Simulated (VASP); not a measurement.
## SrCo2P2: accuracy against cost in the SCF solver and k-mesh

Aim: find what the SCF solver and k-mesh change for SrCo2P2, and what they cost. The series runs use r2SCAN. The SCF solver tried: ALGO = Normal; ALGO = Fast; ALGO = VeryFast; ALGO = All; ALGO = Damped; AMIX = 0.1, BMIX = 0.01; AMIX = 0.8; IMIX = 1, AMIX = 0.2. The k-mesh tried: 2 2 2; 3 3 3; 4 4 4; 5 5 5; 7 7 7; 9 9 9; 11 11 11. The start is a cell from a database of measured crystal structures.

Calculated with VASP 6.6.1; r2SCAN, spin-polarised from a ferromagnetic start; plane waves and PAW (Sr_sv, Co, P).

Most raw output is cut from this account.

### 1. Set-up

It takes space group I4/mmm (No. 139, tetragonal). Conventional cell: a = 3.794 Å, b = 3.794 Å, c = 11.610 Å, α = 90.00°, β = 90.00°, γ = 90.00°. Nearest to Sr lie 8 P at 3.18 Å and 8 Co at 3.47 Å. Nearest to Co lie 4 P at 2.24 Å and 4 Co at 2.68 Å and 4 Sr at 3.47 Å. Nearest to P lie 4 Co at 2.24 Å and 4 Sr at 3.18 Å. Farther neighbours are not listed.

### 2. SCF solver: ALGO = Normal

All solvers should reach one answer; they differ in cycles and robustness. r2SCAN adds the kinetic-energy density, costs more than a GGA and is run with LASPH.

INCAR

```
SYSTEM = SrCo2P2
PREC = Accurate
ENCUT = 400
EDIFF = 1E-06
NELM = 100
ISMEAR = -1
SIGMA = 0.05
LREAL = .FALSE.
ALGO = Normal
METAGGA = R2SCAN
LASPH = .TRUE.
NBANDS = 30
ISPIN = 2
MAGMOM = 0 2 2 0 0
LMAXMIX = 4
LORBIT = 11
LWAVE = .FALSE.
LCHARG = .FALSE.
KPAR = 4
ISIF = 2
```

POSCAR

```
SrCo2P2
1.0
    0.0000000000     -3.7940000000      0.0000000000
   -3.7940000000      0.0000000000      0.0000000000
    1.8970000000     -1.8970000000     -5.8050000000
Sr Co P
1 2 2
Direct
    0.0000000000      0.0000000000      0.0000000000
    0.7500000000      0.7500000000      0.5000000000
    0.2500000000      0.2500000000      0.5000000000
    0.3525000000      0.6475000000      0.2950000000
    0.6475000000      0.3525000000      0.7050000000
```

KPOINTS

```
Automatic mesh
0
Gamma
7 7 7
0 0 0
```

The projector-augmented-wave data sets are Sr_sv, Co and P (PBE family, release 64).

The run is started by

```bash
mpirun -np 4 vasp_std
```

Wall time 2.3 min (4 MPI ranks of Intel Xeon Platinum 8124M at 3.00GHz (Skylake/Cascade Lake), shared host); peak memory 1.1 GiB; 9.2 min of CPU time.

The magnetic state follows from one typed start and may not be the lowest. The PAW data sets were made with PBE, which is usual practice but a small mismatch for other functionals.

This step gave:

```yaml
scf_cycles: 18
electrons: 38
bands: 30
irreducible_k_points: 40
symmetry_operations: 16
free_energy_toten: -63.7057 eV
energy_at_zero_smearing: -63.6956 eV
fermi_energy: 7.117 eV
pressure: -4.252 GPa
moment_of_the_cell_from_the_last_line_of_the_log: 1.062 μB
metallic: yes
```

Spin moment in the PAW sphere by atom:

| atom | spin moment in the PAW sphere (μB) |
| --- | --- |
| Sr1 | 0.008 |
| Co2 | 0.540 |
| Co3 | 0.540 |
| P4 | 0.004 |
| P5 | 0.004 |

The series starts at -12.7391 eV an atom and -4.25 GPa, after 18 cycles in 2.3 min.

### 3. SCF solver: ALGO = Fast

Edit INCAR of step 2 so:

```diff
@@ -8,3 +8,3 @@
 LREAL = .FALSE.
-ALGO = Normal
+ALGO = Fast
 METAGGA = R2SCAN
```

POSCAR is that of step 2.

KPOINTS is that of step 2.

The run is started by

```bash
mpirun -np 4 vasp_std
```

It took 3.7 min on 4 MPI ranks; peak memory 1.1 GiB.

Against the first of the series the energy stays within 0.01 meV an atom; the pressure moves by -0.05 GPa, after 21 cycles in 3.7 min.

### 4. SCF solver: ALGO = VeryFast

Edit INCAR of step 3 so:

```diff
@@ -8,3 +8,3 @@
 LREAL = .FALSE.
-ALGO = Fast
+ALGO = VeryFast
 METAGGA = R2SCAN
```

POSCAR is that of step 3.

KPOINTS is that of step 3.

The run is started by

```bash
mpirun -np 4 vasp_std
```

Elapsed: 6.1 min, on 4 MPI ranks; peak memory 1.1 GiB.

Against the first of the series the energy stays within 0.01 meV an atom; the pressure moves by -0.06 GPa, after 34 cycles in 6.1 min.

### 5. SCF solver: ALGO = All

Edit INCAR of step 4 so:

```diff
@@ -8,3 +8,3 @@
 LREAL = .FALSE.
-ALGO = VeryFast
+ALGO = All
 METAGGA = R2SCAN
```

POSCAR is that of step 4.

KPOINTS is that of step 4.

The run is started by

```bash
mpirun -np 4 vasp_std
```

Elapsed: 4.3 min, on 4 MPI ranks; peak memory 1.6 GiB; 17 min of CPU time.

Against the first of the series the energy stays within 0.01 meV an atom; the pressure moves by -0.07 GPa, after 29 cycles in 4.3 min.

### 6. SCF solver: ALGO = Damped

Edit INCAR of step 5 so:

```diff
@@ -8,3 +8,3 @@
 LREAL = .FALSE.
-ALGO = All
+ALGO = Damped
 METAGGA = R2SCAN
```

POSCAR is that of step 5.

KPOINTS is that of step 5.

The run is started by

```bash
mpirun -np 4 vasp_std
```

Wall time 4.8 min (4 MPI ranks); peak memory 1.5 GiB.

Against the first of the series the energy stays within 0.01 meV an atom; the pressure moves by -0.06 GPa, after 47 cycles in 4.8 min.

### 7. SCF solver: AMIX = 0.1, BMIX = 0.01

Edit INCAR of step 6 so:

```diff
@@ -8,3 +8,3 @@
 LREAL = .FALSE.
-ALGO = Damped
+ALGO = Normal
 METAGGA = R2SCAN
@@ -20 +20,3 @@
 ISIF = 2
+AMIX = 0.1
+BMIX = 0.01
```

POSCAR is that of step 6.

KPOINTS is that of step 6.

The run is started by

```bash
mpirun -np 4 vasp_std
```

Wall time 2.6 min (4 MPI ranks); peak memory 1.1 GiB; 11 min of CPU time.

Against the first of the series the energy stays within 0.01 meV an atom; the pressure moves by -0.01 GPa, after 21 cycles in 2.6 min.

### 8. SCF solver: AMIX = 0.8

Edit INCAR of step 7 so:

```diff
@@ -20,3 +20,2 @@
 ISIF = 2
-AMIX = 0.1
-BMIX = 0.01
+AMIX = 0.8
```

POSCAR is that of step 7.

KPOINTS is that of step 7.

The run is started by

```bash
mpirun -np 4 vasp_std
```

Run time: 2.8 min. Hardware: 4 MPI ranks; peak memory 1.1 GiB; 11 min of CPU time.

Against the first of the series the energy stays within 0.01 meV an atom; the pressure moves by -0.08 GPa, after 23 cycles in 2.8 min.

### 9. SCF solver: IMIX = 1, AMIX = 0.2

Edit INCAR of step 8 so:

```diff
@@ -20,2 +20,3 @@
 ISIF = 2
-AMIX = 0.8
+IMIX = 1
+AMIX = 0.2
```

POSCAR is that of step 8.

KPOINTS is that of step 8.

The run is started by

```bash
mpirun -np 4 vasp_std
```

Elapsed: 4.1 min, on 4 MPI ranks; peak memory 1.1 GiB.

Against the first of the series the energy stays within 0.01 meV an atom; the pressure moves by -0.04 GPa, after 35 cycles in 4.1 min.

### 10. The SCF solver series as a table

This step: convergence of r2SCAN results with the solver; plane waves and PAW (VASP 6.6.1).

No new run; the numbers come from the runs before.

Differences are taken from the run with ALGO = Normal. Results of the series, by row:

| setting | status | energy less the reference (meV/atom) | pressure (GPa) | largest force difference (meV/Å) | moment (μB) | SCF cycles | wall time (s) |
| --- | --- | --- | --- | --- | --- | --- | --- |
| ALGO = Normal | converged | 0 | -4.252 | 0 | 1.062 | 18 | 140 |
| ALGO = Fast | converged | 9.08e-4 | -4.303 | 0.186 | 1.06 | 21 | 221 |
| ALGO = VeryFast | converged | 0.00139 | -4.316 | 0.187 | 1.06 | 34 | 366.1 |
| ALGO = All | converged | 0.001126 | -4.32 | 0.908 | 1.06 | 29 | 260 |
| ALGO = Damped | converged | -0.0023 | -4.315 | 0.194 | 1.063 | 47 | 287.1 |
| AMIX = 0.1, BMIX = 0.01 | converged | 6.30e-4 | -4.261 | 0.178 | 1.06 | 21 | 159 |
| AMIX = 0.8 | converged | 5.88e-4 | -4.336 | 0.158 | 1.06 | 23 | 165 |
| IMIX = 1, AMIX = 0.2 | converged | 0.001054 | -4.295 | 0.677 | 1.061 | 35 | 245 |

### 11. K-mesh: 2 2 2

This step: r2SCAN, spin-polarised from a ferromagnetic start; plane waves and PAW (Sr_sv, Co, P) (VASP 6.6.1).

The sum over the zone converges with the mesh, fast for insulators and slowly for metals.

Edit INCAR of step 9 so:

```diff
@@ -18,5 +18,3 @@
 LCHARG = .FALSE.
-KPAR = 4
+NCORE = 4
 ISIF = 2
-IMIX = 1
-AMIX = 0.2
```

POSCAR is that of step 9.

KPOINTS

```
Automatic mesh
0
Gamma
2 2 2
0 0 0
```

The run is started by

```bash
mpirun -np 4 vasp_std
```

Run time: 27 s. Hardware: 4 MPI ranks; peak memory 0.55 GiB; 1.7 min of CPU time.

This step gave:

| Quantity | Value |
| --- | --- |
| SCF cycles | 19 |
| irreducible k-points | 4 |
| free energy (TOTEN) | -64.0631 eV |
| energy at zero smearing | -64.0573 eV |
| Fermi energy | 7.505 eV |
| pressure | -5.527 GPa |
| moment of the cell, from the last line of the log | 0.8267 μB |

Spin moment in the PAW sphere by atom:

| atom | spin moment in the PAW sphere (μB) |
| --- | --- |
| Sr1 | -0.013 |
| Co2 | 0.501 |
| Co3 | 0.501 |
| P4 | -0.007 |
| P5 | -0.007 |

The series starts at -12.8115 eV an atom and -5.53 GPa, after 19 cycles in 27 s.

### 12. K-mesh: 3 3 3

Edit INCAR of step 11 so:

```diff
@@ -18,3 +18,4 @@
 LCHARG = .FALSE.
-NCORE = 4
+KPAR = 2
+NCORE = 2
 ISIF = 2
```

POSCAR is that of step 11.

KPOINTS

```
Automatic mesh
0
Gamma
3 3 3
0 0 0
```

The run is started by

```bash
mpirun -np 4 vasp_std
```

Run time: 31 s. Hardware: 4 MPI ranks; peak memory 0.71 GiB; 2 min of CPU time.

Against the run before the energy moves by +79.35 meV an atom and the pressure by +1.02 GPa, after 17 cycles in 31 s.

### 13. K-mesh: 4 4 4

Edit INCAR of step 12 so:

```diff
@@ -18,4 +18,3 @@
 LCHARG = .FALSE.
-KPAR = 2
-NCORE = 2
+KPAR = 4
 ISIF = 2
```

POSCAR is that of step 12.

KPOINTS

```
Automatic mesh
0
Gamma
4 4 4
0 0 0
```

The run is started by

```bash
mpirun -np 4 vasp_std
```

It took 62 s on 4 MPI ranks; peak memory 0.94 GiB.

Against the run before the energy moves by +0.96 meV an atom and the pressure by +0.33 GPa, after 18 cycles in 62 s.

### 14. K-mesh: 5 5 5

INCAR is that of step 13.

POSCAR is that of step 13.

KPOINTS

```
Automatic mesh
0
Gamma
5 5 5
0 0 0
```

The run is started by

```bash
mpirun -np 4 vasp_std
```

Elapsed: 81 s, on 4 MPI ranks; peak memory 0.97 GiB.

Against the run before the energy moves by -5.70 meV an atom and the pressure by -0.02 GPa, after 20 cycles in 81 s.

### 15. K-mesh: 7 7 7

INCAR is that of step 14.

POSCAR is that of step 14.

KPOINTS

```
Automatic mesh
0
Gamma
7 7 7
0 0 0
```

The run is started by

```bash
mpirun -np 4 vasp_std
```

The job ended after 2.3 min (4 MPI ranks; peak memory 1.1 GiB).

Against the run before the energy moves by -2.26 meV an atom and the pressure by -0.05 GPa, after 18 cycles in 2.3 min.

### 16. K-mesh: 9 9 9

INCAR is that of step 15.

POSCAR is that of step 15.

KPOINTS

```
Automatic mesh
0
Gamma
9 9 9
0 0 0
```

The run is started by

```bash
mpirun -np 4 vasp_std
```

It took 4 min on 4 MPI ranks; peak memory 1.4 GiB.

Against the run before the energy moves by +1.92 meV an atom and the pressure by +0.03 GPa, after 18 cycles in 4 min.

### 17. K-mesh: 11 11 11

INCAR is that of step 16.

POSCAR is that of step 16.

KPOINTS

```
Automatic mesh
0
Gamma
11 11 11
0 0 0
```

The run is started by

```bash
mpirun -np 4 vasp_std
```

The job ended after 6.5 min (4 MPI ranks; peak memory 1.8 GiB).

Against the run before the energy moves by -0.61 meV an atom and the pressure by -0.02 GPa, after 18 cycles in 6.5 min.

### 18. The k-mesh series as a table

This step: convergence of r2SCAN results with the mesh; plane waves and PAW (VASP 6.6.1).

This step runs nothing: it gathers the runs above.

Differences are taken from the run with 11 11 11. Results of the series, by row:

| setting | status | energy less the reference (meV/atom) | pressure (GPa) | largest force difference (meV/Å) | moment (μB) | SCF cycles | wall time (s) |
| --- | --- | --- | --- | --- | --- | --- | --- |
| 2 2 2 | converged | -73.65 | -5.527 | 727.5 | 0.8267 | 19 | 27 |
| 3 3 3 | converged | 5.699 | -4.512 | 2.449 | 0.7031 | 17 | 31 |
| 4 4 4 | converged | 6.655 | -4.18 | 149.7 | 1.239 | 18 | 62 |
| 5 5 5 | converged | 0.952 | -4.204 | 84.48 | 0.9303 | 20 | 81 |
| 7 7 7 | converged | -1.304 | -4.252 | 23.65 | 1.062 | 18 | 139 |
| 9 9 9 | converged | 0.6119 | -4.222 | 5.477 | 0.9942 | 18 | 242 |
| 11 11 11 | converged | 0 | -4.237 | 0 | 1.026 | 18 | 392.1 |

### 19. Summary of results

```json
{"fewest SCF cycles": "ALGO = Normal (18)", "most SCF cycles among converged runs": "ALGO = Damped (47)", "spread of the pressure over the SCF solver": "0.0835 GPa", "spread of the energy over the SCF solver": "0.00369 meV/atom", "k-mesh from which the energy stays within 10 meV/atom of the reference": "3 3 3", "k-mesh from which the energy stays within 1 meV/atom of the reference": "9 9 9", "k-mesh from which the pressure stays within 0.2 GPa of the reference": "4 4 4", "spread of the pressure over the k-mesh": "1.35 GPa", "spread of the energy over the k-mesh": "80.3 meV/atom"}
```

What this shows: All SCF solvers that converged agree within 0.05 meV an atom. No setting beats the 2.3 min of ALGO = Normal by a fifth or more; the slowest converged run is ALGO = VeryFast, at 6.1 min. On a shared host such times are rough. Yet the pressure of AMIX = 0.8 is -0.08 GPa off: EDIFF tests the energy, which is second order in the error of the density, while the stress is first order. From 9 9 9 on, the energy stays within 1 meV an atom of the reference, at 62 % of its time. The pressure holds within 0.2 GPa from 4 4 4 on. The energy swings above and below the reference, since the sum over k-points is not variational. A metal's Fermi surface slows this convergence. Differences are taken from the run with 11 11 11, which is itself not the exact limit. The run at 2 2 2 is over 30 meV an atom or 2 GPa off and describes the material poorly.

[Lines on the potential files, build, host, timing and source positions are cut from VASP's logs without a mark.]

[Logs are printed without paths, hosts, clocks, repeated set-up lines and the standing remarks that a program may print on its own settings, such as how far it seeks lower states.]

[Hosts, paths, dates, database ids (printed as entryN), source tags and the programs' standing remarks are cut or masked in the printed files.]

[A measured line is paired with the nearest computed mode of its activity, which favours agreement.]

[In band tables of VASP the shares of atoms and orbitals are scaled to a sum of 1 inside the atoms' spheres.]
